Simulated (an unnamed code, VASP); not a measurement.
# SiS2: VASP beside the unnamed code

One calculation is typed for both programs; each brings its own data sets. How far apart do they land? Of the first pair: The structure shown is the start of the unnamed-code relaxation below; VASP solves that cell, so the two are compared at the walk's first step.

Method: plane waves, with VASP 6.6.1 beside it; PBE, in the unnamed code.

### 1. Starting point

The cell holds 3 atoms: 2 S and 1 Si. Its edges and angles: a = 3.410 Å, b = 3.410 Å, c = 29.222 Å, α = 90.0°, β = 90.0°, γ = 120.0°. Vacuum lies along c. The height across the vacuum is the one that the program set for its solve, not the one typed.

As a file:

```cif
data_structure
_symmetry_space_group_name_H-M 'P 1'
_symmetry_Int_Tables_number 1
_cell_length_a 3.4104
_cell_length_b 3.4104
_cell_length_c 29.2221
_cell_angle_alpha 90.000
_cell_angle_beta 90.000
_cell_angle_gamma 120.000
_cell_volume 294.35
loop_
_atom_site_label
_atom_site_type_symbol
_atom_site_fract_x
_atom_site_fract_y
_atom_site_fract_z
_atom_site_occupancy
S1 S 0.66667 0.33333 0.37015 1
S2 S 0.33333 0.66667 0.27737 1
Si3 Si 0.00000 0.00000 0.32376 1
```

### 2. The unnamed code: relaxation, PBE

The unnamed code runs on its default PAW (the set named soft_2) files.

The two programs are compared at the cell with which this relaxation starts, whose forces are those of its first step.

Contents of input.yaml:

```yaml
crystal:
  lattice:
    - [3.41042756, 0.0, 0.0]
    - [-1.70521378, 2.95351691, 0.0]
    - [0.0, 0.0, 18.92206428]
  atoms:
    - { symbol: S, position: [0.66666667, 0.33333333, 0.57163787] }
    - { symbol: S, position: [0.33333333, 0.66666667, 0.42836213] }
    - { symbol: Si, position: [0.0, 0.0, 0.49999146] }
  periodic: [true, true, false]
kpoints:
  mp_grid: { grid: [9, 9, 1] }
scf:
  occupations: { method: fermi_dirac, width: 0.05 }
hamiltonian:
  xc: pbe
  pseudopotentials: { kind: paw }
output:
  forces: true
  stress: true
relax:
  f_tol: 0.02
  max_steps: 50
  cell: {}
```

Command:

```bash
dft run input.yaml --threads 4 --pin off --max-ram 8192MiB --backend cpu --events-out ev --progress --plain --runs-dir out
```

Numbers of over 12 decimals in the logs are rounded to 6 here.

The log of the run:

```text
Warning: crystal.periodic: the lattice vector that does not repeat stood 0.000° off the slab's normal, 18.922 Å along it as the deck builds it. The run solves the slab on a vector along the normal, 29.222 Å long, with every atom where it was (on the deck's vector they left 16.21 Å outside them, and the widest stretch free of ions among them is 1.36 Å). A fractional position that the run reports is one of the run's ce [...]
Warning: the atoms were moved onto the symmetric positions of the space group found under crystal.symmetry.tolerance 1.0e-5 (fractional; no operation is sought that the atoms, as they stand in a round, miss by more than twice it, and no atom is moved by as much as it), and the run uses the moved positions. Before a round's move an operation carried an atom to 2.15e-4 Å from where it should land, the largest such dist [...]
[...]
Crystal: 3 atoms, lattice volume = 272.354 Å³
Basis set: ecut = 420 eV, 5413 PW (Γ), exchange–correlation on 48×48×400 points (8 copies of the dense FFT grid, shifted against one another)
iter 1 solved again at ethr=5.19e-5 eV; its pass at ethr=3.10e-3 eV (dr2=8.30e-3 eV) is discarded
SCF iter   1: F=—  HF=-2441.596267 eV  |F-HF|=—  |Δ(HF+E_count)|=         —  Δρ=1.16e-3  dr2=8.90e-3  ethr=5.19e-5  ⟨swp⟩=3.6  Hψ=1698  notcnv=0
preconditioner: auto → none  [insulator: Δε(μ)=1.458 eV  Ē_g=10.852 eV  σ=0.050 eV  W_gap=1.00  n_scr=14 (ndim 8)  ℏωp=9.0 eV  f_vac=0.763  D(μ)=0.00/eV (n_scr^D=0)  ε∞_Penn≈1.7]
SCF iter   2: F=—  HF=-2441.594634 eV  |F-HF|=—  |Δ(HF+E_count)|=   1.63e-3  Δρ=7.01e-4  dr2=4.05e-3  ethr=5.19e-5  ⟨swp⟩=2.8  Hψ=277  notcnv=0
SCF iter   3: F=—  HF=-2441.593746 eV  |F-HF|=—  |Δ(HF+E_count)|=   8.88e-4  Δρ=3.09e-4  dr2=3.12e-4  ethr=2.53e-5  ⟨swp⟩=3.2  Hψ=269  notcnv=0
SCF iter   4: F=—  HF=-2441.593690 eV  |F-HF|=—  |Δ(HF+E_count)|=   5.55e-5  Δρ=9.61e-5  dr2=1.58e-5  ethr=1.95e-6  ⟨swp⟩=2.9  Hψ=281  notcnv=0
SCF iter   5: F=—  HF=-2441.593612 eV  |F-HF|=—  |Δ(HF+E_count)|=   7.81e-5  Δρ=2.23e-5  dr2=8.39e-7  ethr=9.89e-8  ⟨swp⟩=2.8  Hψ=256  notcnv=0
SCF iter   6: F=-2441.593613 eV  HF=-2441.593613 eV  |F-HF|=9.95e-9  |Δ(HF+E_count)|=   5.61e-7  Δρ=4.07e-6  dr2=2.39e-8  ethr=1.87e-9  ⟨swp⟩=7.6  Hψ=754  notcnv=0
SCF 3 converged in 6 iterations: F = -2441.593613 eV  dr2 = 2.39e-8
  greatest PAW one-centre occupation: 0.867 electrons in one spin orbital (limit 2), on the S atom at site 1 (counted from 0), in its partial waves of l = 0
relax step   3: F+E_penalty+E_count = -2441.59361292 eV  Δ(F+E_penalty+E_count) = -1.441e-2 eV  max|allowed force component| = 9.561e-2 eV/Å  Δτ_max = 0.0066 Å  P = +0.757 N/m  Ω = 272.354 Å³  energy of the carried Pulay correction = +2.865e-4 eV  fix = [c, alpha, beta]  reactions: c +0.000 N/m  (6 SCF iters, dr2 threshold 3.00e-7 eV, accepted)
[...]
relax step   4: F+E_penalty+E_count = -2441.59687773 eV  Δ(F+E_penalty+E_count) = -3.265e-3 eV  max|allowed force component| = 7.392e-2 eV/Å  Δτ_max = 0.0157 Å  P = +0.005 N/m  Ω = 276.094 Å³  energy of the carried Pulay correction = +2.362e-4 eV  fix = [c, alpha, beta]  reactions: c +0.000 N/m  (5 SCF iters, dr2 threshold 3.00e-7 eV, accepted)
[...]
relax step   5: F+E_penalty+E_count = -2441.59726524 eV  Δ(F+E_penalty+E_count) = -3.875e-4 eV  max|allowed force component| = 1.326e-3 eV/Å  Δτ_max = 0.0051 Å  P = +0.003 N/m  Ω = 275.732 Å³  energy of the carried Pulay correction = +2.410e-4 eV  fix = [c, alpha, beta]  reactions: c +0.000 N/m  (4 SCF iters, dr2 threshold 3.00e-7 eV, accepted)
[...]
relax step   6: F+E_penalty+E_count = -2441.59707984 eV  Δ(F+E_penalty+E_count) = +1.854e-4 eV  max|allowed force component| = 1.441e-3 eV/Å  Δτ_max = 0.0000 Å  P = +0.001 N/m  Ω = 275.732 Å³  fix = [c, alpha, beta]  reactions: c +0.000 N/m  stress off target by 8.20e-4 N/m on what of the cell is left free  SCF on the basis re-selected at this cell (its energy is not comparable with the rows above)  (6 SCF iters)
basis re-selected at this cell: Δ(F+E_penalty+E_count) = +1.854e-4 eV, ΔP = -0.003 N/m vs the last step (what re-selecting the basis moved, of the pressure what is left beyond the Pulay correction that the steps carried, after the strain that the cell walked since its last selection, with what the two solves' SCF thresholds leave and, on support functions, any second-order correction that the steps lacked; it is no m [...]
SCF converged after 6 iterations
Free energy (F): -2441.597080 eV
Harris-Foulkes:  -2441.597080 eV  (|F-HF|=5.00e-12)
Internal energy: -2441.597080 eV  (E = F + TS)
E sigma→0 (E₀):  -2441.597080 eV
Entropy (-TS):   -0.000000 eV (-0.000 meV/atom)
Fermi energy:    -5.738023 eV
--- Per-component energies (eV) ---
  E_band       = -191.142724
  E_kinetic    = 258.500991
  E_local      = -14544.645209  (includes V_loc(G=0)·N_el)
  E_nonlocal   = 80.382251
  E_hartree    = 7125.254791
  E_xc         = -250.753661
  E_vxc        = -223.581643  (∫ρ·V_xc dr)
  E_paw        = -1713.177225  (= ΣΔE_a)
  E_vpaw       = -12.308634  (= ΣTr[D̂ρ^β])
  E_aug_tail   = 0.000008  (compensation charges beyond the density's cutoff)
  E_ewald      = 6602.840973
  E_smearing   = -0.000000  (= −TS)
  E_closure    = -0.000000  (closes the sum)
  Σ components = -2441.597080   (vs F -2441.597080, Δ=0.00e0)
--- Forces (eV/Å), atoms counted from 1 ---
  atom   1  S      0.00000000    -0.00000000     0.00144108
  atom   2  S      0.00000000     0.00000000    -0.00144108
  atom   3  Si    -0.00000000     0.00000000     0.00000000
  max |Σ_I F_I| component: 3.70e-17 eV/Å
--- 2D stress c σ (N/m, compression-positive) ---
        0.000820      -0.000000       0.000000
        0.000000       0.000820       0.000000
        0.000000       0.000000       0.000000
  P = ½ c Tr σ = 0.0008 N/m
--- Relaxed structure (5 steps of the walk, 5 accepted, 1 SCFs on fresh bases) ---
  F+E_penalty+E_count = -2441.59707984 eV   max|allowed force component| = 1.441e-3 eV/Å   (the final SCF, on the basis selected at the relaxed cell)
  cell:  # Å, volume = 275.7324 Å³
    - [3.300826, 0.0, 0.0]
    - [-1.650413, 2.858599, 0.0]
    - [0.0, 0.0, 29.222146]
  atoms:
    - { symbol: S, position: [0.666667, 0.333333, 0.369049] }
    - { symbol: S, position: [0.333333, 0.666667, 0.278472] }
    - { symbol: Si, position: [0, 0, 0.323761] }
```

Elapsed: 3.5 s, on 4 threads of Intel Xeon Platinum 8559C (Emerald Rapids), shared host; peak memory 0.57 GiB.

Reading the cycles: dr2 is the Hartree energy of the density residual (eV), the measure of convergence; HF is the Harris–Foulkes estimate of the energy, which meets the free energy F at convergence.

### 3. VASP: single point, PBE, start cell, pair 1

The same cell, functional, mesh and smearing now go to VASP, with its own data sets.

Lines of VASP's logs that name or quote its potential files are left out.

Contents of INCAR:

```
SYSTEM = SiS2
PREC = Accurate
ENCUT = 400
EDIFF = 1E-06
NELM = 120
ISMEAR = -1
SIGMA = 0.05
LREAL = .FALSE.
ALGO = Normal
GGA = PE
NBANDS = 14
LORBIT = 11
LWAVE = .FALSE.
LCHARG = .FALSE.
ISIF = 2
LDIPOL = .TRUE.
IDIPOL = 3
DIPOL = 0.5 0.5 0.324
LVHAR = .TRUE.
LASPH = .TRUE.
GGA_COMPAT = .FALSE.
EFERMI = MIDGAP
NELMDL = -8
```

Contents of POSCAR:

```
SiS2
1.0
    3.4104280000      0.0000000000      0.0000000000
   -1.7052140000      2.9535170000      0.0000000000
    0.0000000000      0.0000000000     29.2221460000
S Si
2 1
Direct
    0.6666667231      0.3333334462      0.3701478666
    0.3333332769      0.6666665538      0.2773732634
    0.0000000000      0.0000000000      0.3237605479
```

Contents of KPOINTS:

```
Automatic mesh
0
Gamma
9 9 1
0 0 0
```

The projector-augmented-wave data sets are S and Si (PBE family, release 64).

Command:

```bash
mpirun -np 1 vasp_std
```

The log of the run:

```text
[banner, memory and clock lines left out]
running    1 mpi-ranks, on    1 nodes
 distrk:  each k-point on    1 cores,    1 groups
 distr:  one band on    1 cores,    1 groups

 POSCAR found type information on POSCAR S Si
 POSCAR found :  2 types and       3 ions
 LDA part: xc-table for (Slater+PW92), standard interpolation
 POSCAR, INCAR and KPOINTS ok, starting setup
 FFT: planning ... GRIDC
 FFT: planning ... GRID_SOFT
 FFT: planning ... GRID
 WAVECAR not read
 entering main loop
       N       E                     dE             d eps       ncg     rms          rms(c)
DAV:   1     0.115997559398E+03    0.11600E+03   -0.42134E+03   336   0.638E+02
DAV:   2    -0.739899691371E+00   -0.11674E+03   -0.10789E+03   600   0.136E+02
DAV:   3    -0.150528709471E+02   -0.14313E+02   -0.14107E+02   464   0.615E+01
DAV:   4    -0.154438640145E+02   -0.39099E+00   -0.38923E+00   446   0.126E+01
DAV:   5    -0.154546517538E+02   -0.10788E-01   -0.10785E-01   452   0.219E+00
DAV:   6    -0.154551514979E+02   -0.49974E-03   -0.49973E-03   492   0.468E-01
DAV:   7    -0.154551614465E+02   -0.99485E-05   -0.99481E-05   502   0.556E-02
DAV:   8    -0.154551616176E+02   -0.17114E-06   -0.17128E-06   398   0.627E-03    0.986E+00
DAV:   9    -0.152179519621E+02    0.23721E+00   -0.34279E-01   426   0.325E+00    0.618E+00
DAV:  10    -0.151960403410E+02    0.21912E-01   -0.25128E-01   456   0.282E+00    0.804E-01
DAV:  11    -0.151889936526E+02    0.70467E-02   -0.31238E-02   420   0.114E+00    0.713E-01
DAV:  12    -0.151890004673E+02   -0.68147E-05   -0.23378E-03   486   0.315E-01    0.188E-01
DAV:  13    -0.151889941867E+02    0.62806E-05   -0.20658E-04   420   0.110E-01    0.209E-01
DAV:  14    -0.151889956896E+02   -0.15029E-05   -0.17074E-04   438   0.858E-02    0.342E-02
DAV:  15    -0.151890219667E+02   -0.26277E-04   -0.54619E-06   440   0.157E-02    0.172E-02
DAV:  16    -0.151891331370E+02   -0.11117E-03   -0.24917E-05   378   0.235E-02    0.124E-02
DAV:  17    -0.151891454156E+02   -0.12279E-04   -0.15609E-06   416   0.786E-03    0.900E-03
DAV:  18    -0.151891753019E+02   -0.29886E-04   -0.96064E-07   318   0.495E-03    0.271E-03
DAV:  19    -0.151892239828E+02   -0.48681E-04   -0.10414E-05   378   0.108E-02    0.530E-03
DAV:  20    -0.151892361281E+02   -0.12145E-04   -0.35200E-07   362   0.312E-03    0.195E-03
DAV:  21    -0.151892482044E+02   -0.12076E-04   -0.30884E-07   328   0.242E-03    0.266E-03
DAV:  22    -0.151892509505E+02   -0.27462E-05   -0.52447E-08   366   0.103E-03    0.188E-03
DAV:  23    -0.151892553869E+02   -0.44364E-05   -0.17409E-07   320   0.189E-03    0.102E-03
DAV:  24    -0.151892556481E+02   -0.26118E-06   -0.25624E-08   360   0.929E-04
   1 F= -.15189256E+02 E0= -.15189256E+02  d E =-.176686E-06
```

Parts of OUTCAR (step 3):

```text
ion  position               nearest neighbor table
   1  0.667  0.333  0.370-   3 2.39   3 2.39   3 2.39
   2  0.333  0.667  0.277-   3 2.39   3 2.39   3 2.39
   3  0.000  0.000  0.324-   2 2.39   2 2.39   2 2.39   1 2.39   1 2.39   1 2.39

  LATTYP: Found a hexagonal cell.
 ALAT       =     3.4104280000
 C/A-ratio  =     8.5684688256

 Subroutine GETGRP returns: Found 12 space group operations
 (whereof  6 operations were pure point group operations)

The static configuration has the point symmetry C_3v.
 The point group associated with its full space group is D_3d.

 Found     12 irreducible k-points:

   k-points           NKPTS =     12   k-points in BZ     NKDIM =     12   number of bands    NBANDS=     14

   dimension x,y,z NGX =    24 NGY =   24 NGZ =  192
   dimension x,y,z NGXF=    48 NGYF=   48 NGZF=  384

   ENCUT  =  400.0 eV  29.40 Ry    5.42 a.u.   5.56  5.56 47.65*2*pi/ulx,y,z

   NELECT =      16.0000    total number of electrons

 k-points in reciprocal lattice and weights: Automatic mesh
   0.00000000  0.00000000  0.00000000       0.012
   0.11111111  0.00000000  0.00000000       0.074
   0.22222222  0.00000000  0.00000000       0.074
   0.33333333  0.00000000  0.00000000       0.074
   0.44444444  0.00000000  0.00000000       0.074
   0.11111111  0.11111111  0.00000000       0.074
   0.22222222  0.11111111  0.00000000       0.148
   0.33333333  0.11111111  0.00000000       0.148
   0.44444444  0.11111111  0.00000000       0.074
   0.22222222  0.22222222  0.00000000       0.074
   0.33333333  0.22222222  0.00000000       0.148
   0.33333333  0.33333333  0.00000000       0.025

 dipolmoment           0.000000      0.000000     -0.000002 electrons x Angstroem

 average (electrostatic) potential at core
       1 -94.9927       2 -94.9926       3 -94.1637

 E-fermi :  -3.7570

 k-point     1 :       0.0000    0.0000    0.0000
  band No.  band energies     occupation
    ...
      4      -5.3329      2.00000
      5      -4.8401      2.00000
      6      -4.8401      2.00000
      7      -4.8244      2.00000
      8      -4.8244      2.00000
      9      -1.3576      0.00000
     10      -0.2497      0.00000
     11       0.5223      0.00000
     12       0.5223      0.00000
     13       1.6213      0.00000
    ...

 k-point     2 :       0.1111    0.0000    0.0000
  band No.  band energies     occupation
    ...
      4      -6.2506      2.00000
      5      -5.5224      2.00000
      6      -5.2914      2.00000
      7      -5.2209      2.00000
      8      -4.4745      2.00000
      9      -0.9219      0.00000
     10       0.2346      0.00000
     11       0.8381      0.00000
     12       0.8704      0.00000
     13       1.9204      0.00000
    ...

 k-point     3 :       0.2222    0.0000    0.0000
  band No.  band energies     occupation
    ...
      4      -7.9397      2.00000
      5      -6.3871      2.00000
      6      -6.2442      2.00000
      7      -5.1575      2.00000
      8      -4.5320      2.00000
      9      -1.5717      0.00000
     10       0.8195      0.00000
     11       1.5455      0.00000
     12       1.7871      0.00000
     13       2.2179      0.00000
    ...

  Total       -3.0229767     -3.0229761     -2.1031521     -0.0000000     -0.0000000      0.0000000
  in kB      -16.4545083    -16.4545051    -11.4477676     -0.0000000     -0.0000000      0.0000000
  external PRESSURE =     -14.7855937 kB  Pullay stress =       0.0000000 kB

  energy-cutoff  :      400.00
  volume of cell :      294.35
      direct lattice vectors                 reciprocal lattice vectors
     3.410428000  0.000000000  0.000000000     0.293218329  0.169289698  0.000000000
    -1.705214000  2.953517000  0.000000000     0.000000000  0.338579395  0.000000000
     0.000000000  0.000000000 29.222146000     0.000000000  0.000000000  0.034220622

 POSITION                                       TOTAL-FORCE (eV/Angst)
 -----------------------------------------------------------------------------------
      1.70521      0.98451     10.81651         0.000000     -0.000000     -0.770029
      0.00000      1.96901      8.10544        -0.000000      0.000000      0.770029
      0.00000      0.00000      9.46098        -0.000000      0.000000     -0.000000
 -----------------------------------------------------------------------------------
    total drift:                               -0.000000      0.000000     -0.000835

  FREE ENERGIE OF THE ION-ELECTRON SYSTEM (eV)
  ---------------------------------------------------
  free  energy   TOTEN  =       -15.1892556481 eV

  energy  without entropy=      -15.1892554714  energy(sigma->0) =      -15.18925556

 vacuum level on the upper side and lower side of the slab         2.153         2.153

 total charge
# of ion       s       p       d       tot
------------------------------------------
    1        1.359   2.334   0.000   3.693
    2        1.359   2.334   0.000   3.693
    3        0.670   0.723   0.000   1.393
--------------------------------------------------
tot          3.388   5.390   0.000   8.778

[... 3 further parts left out ...]
```

### 4. Differences

Known differences besides the potentials themselves: the unnamed code cuts the interaction across the vacuum, VASP repeats the sheet with a dipole correction (LDIPOL); the unnamed code takes its cutoff from its data sets, VASP runs at 400 eV. Total energies have different zeros and are not compared.

Forces (eV/Å; atoms numbered as in POSCAR):

| atom | unnamed code x, y, z | VASP x, y, z |
| --- | --- | --- |
| S1 | 0.000, 0.000, -0.756 | 0.000, 0.000, -0.770 |
| S2 | 0.000, 0.000, 0.756 | 0.000, 0.000, 0.770 |
| Si3 | 0.000, 0.000, 0.000 | 0.000, 0.000, 0.000 |

The forces differ by 6.5 meV/Å r.m.s., which is 1.8 % of the r.m.s. force of 0.363 eV/Å (both taken over all components). Where the cell holds vacuum, a pressure given here is an average over it and none of the material.

### 5. The unnamed code: relaxation, PBE

This run makes the geometry at which the two programs are then compared.

The structure compared here is the end of the unnamed-code relaxation.

This is the run of step 2 again, met here at its other cell.

### 6. VASP: single point, PBE, relaxed cell, pair 2

The same cell, functional, mesh and smearing now go to VASP, with its own data sets.

INCAR is that of step 3.

Contents of POSCAR:

```
SiS2
1.0
    3.3008255035      0.0000000000      0.0000000000
   -1.6504127518      2.8585987395      0.0000000000
    0.0000000000      0.0000000000     29.2221455241
S Si
2 1
Direct
    0.6666666667      0.3333333333      0.3690492900
    0.3333333333      0.6666666667      0.2784718352
    0.0000000000      0.0000000000      0.3237605626
```

KPOINTS is that of step 3.

Command:

```bash
mpirun -np 1 vasp_std
```

The log of the run:

```text
[... set-up lines as in an earlier step ...]
 entering main loop
       N       E                     dE             d eps       ncg     rms          rms(c)
DAV:   1     0.121604062688E+03    0.12160E+03   -0.42793E+03   336   0.640E+02
DAV:   2     0.374645544355E-02   -0.12160E+03   -0.11097E+03   574   0.139E+02
DAV:   3    -0.151877227781E+02   -0.15191E+02   -0.14622E+02   484   0.629E+01
DAV:   4    -0.155915353970E+02   -0.40381E+00   -0.40259E+00   442   0.124E+01
[...]
DAV:  23    -0.153196826660E+02   -0.22656E-05   -0.40262E-08   360   0.608E-04    0.718E-04
DAV:  24    -0.153196839908E+02   -0.13248E-05   -0.18572E-08   342   0.456E-04    0.210E-04
DAV:  25    -0.153196844768E+02   -0.48601E-06   -0.80856E-09   354   0.287E-04
   1 F= -.15319684E+02 E0= -.15319684E+02  d E =-.846569E-07
```

OUTCAR, selected parts (step 6):

```text
  Total       -0.0796115     -0.0796115     -0.0628467      0.0000000      0.0000000     -0.0000000
  in kB       -0.4625923     -0.4625923     -0.3651788      0.0000000      0.0000000     -0.0000000
  external PRESSURE =      -0.4301211 kB  Pullay stress =       0.0000000 kB

 POSITION                                       TOTAL-FORCE (eV/Angst)
 -----------------------------------------------------------------------------------
      1.65041      0.95287     10.78441         0.000000      0.000000     -0.016626
     -0.00000      1.90573      8.13754        -0.000000      0.000000      0.016626
      0.00000      0.00000      9.46098         0.000000      0.000000      0.000000
 -----------------------------------------------------------------------------------
    total drift:                                0.000000      0.000000     -0.000037

  FREE ENERGIE OF THE ION-ELECTRON SYSTEM (eV)
  ---------------------------------------------------
  free  energy   TOTEN  =       -15.3196844768 eV

  energy  without entropy=      -15.3196843922  energy(sigma->0) =      -15.31968443

[... 1 part as in an earlier step ...]

[... 2 further parts left out ...]
[key lines of the parts left out:]
E-fermi :  -3.4402
```

### 7. Comparison

Both answers:

| quantity | unnamed code | VASP | difference |
| --- | --- | --- | --- |
| gap on the k mesh (eV) | 1.495 | 1.493 | +0.003 |

The largest component of a force difference here is 18 meV/Å. A gap on the mesh is an upper bound, since the band edges may lie between its points. Where the cell holds vacuum, a pressure given here is an average over it and none of the material.

### 8. Summary of results

```yaml
r_m_s_force_difference_single_point_pbe_start_cell_pair_1: 1.8 % of the r.m.s. force
difference_in_gap_on_the_k_mesh_single_point_pbe_relaxed_cell_pair_2: 0.0025 eV
r_m_s_force_difference_single_point_pbe_relaxed_cell_pair_2: 8.5 meV/Å
```

The r.m.s. force difference is 8.5 meV/Å (single point, PBE, relaxed cell, pair 2), within the 12 meV/Å picked in this series as the mark of a large difference. How closely two codes agree says nothing of how well the functional describes the real material.

[Lines on the potential files, build, host, timing and source positions are cut from VASP's logs without a mark.]

[Logs are printed without paths, hosts, clocks, repeated set-up lines and the standing remarks that a program may print on its own settings, such as how far it seeks lower states.]

[Hosts, paths, dates, database ids (printed as entryN), source tags and the programs' standing remarks are cut or masked in the printed files.]

[VASP runs that did not converge can be left out without a line of their own.]
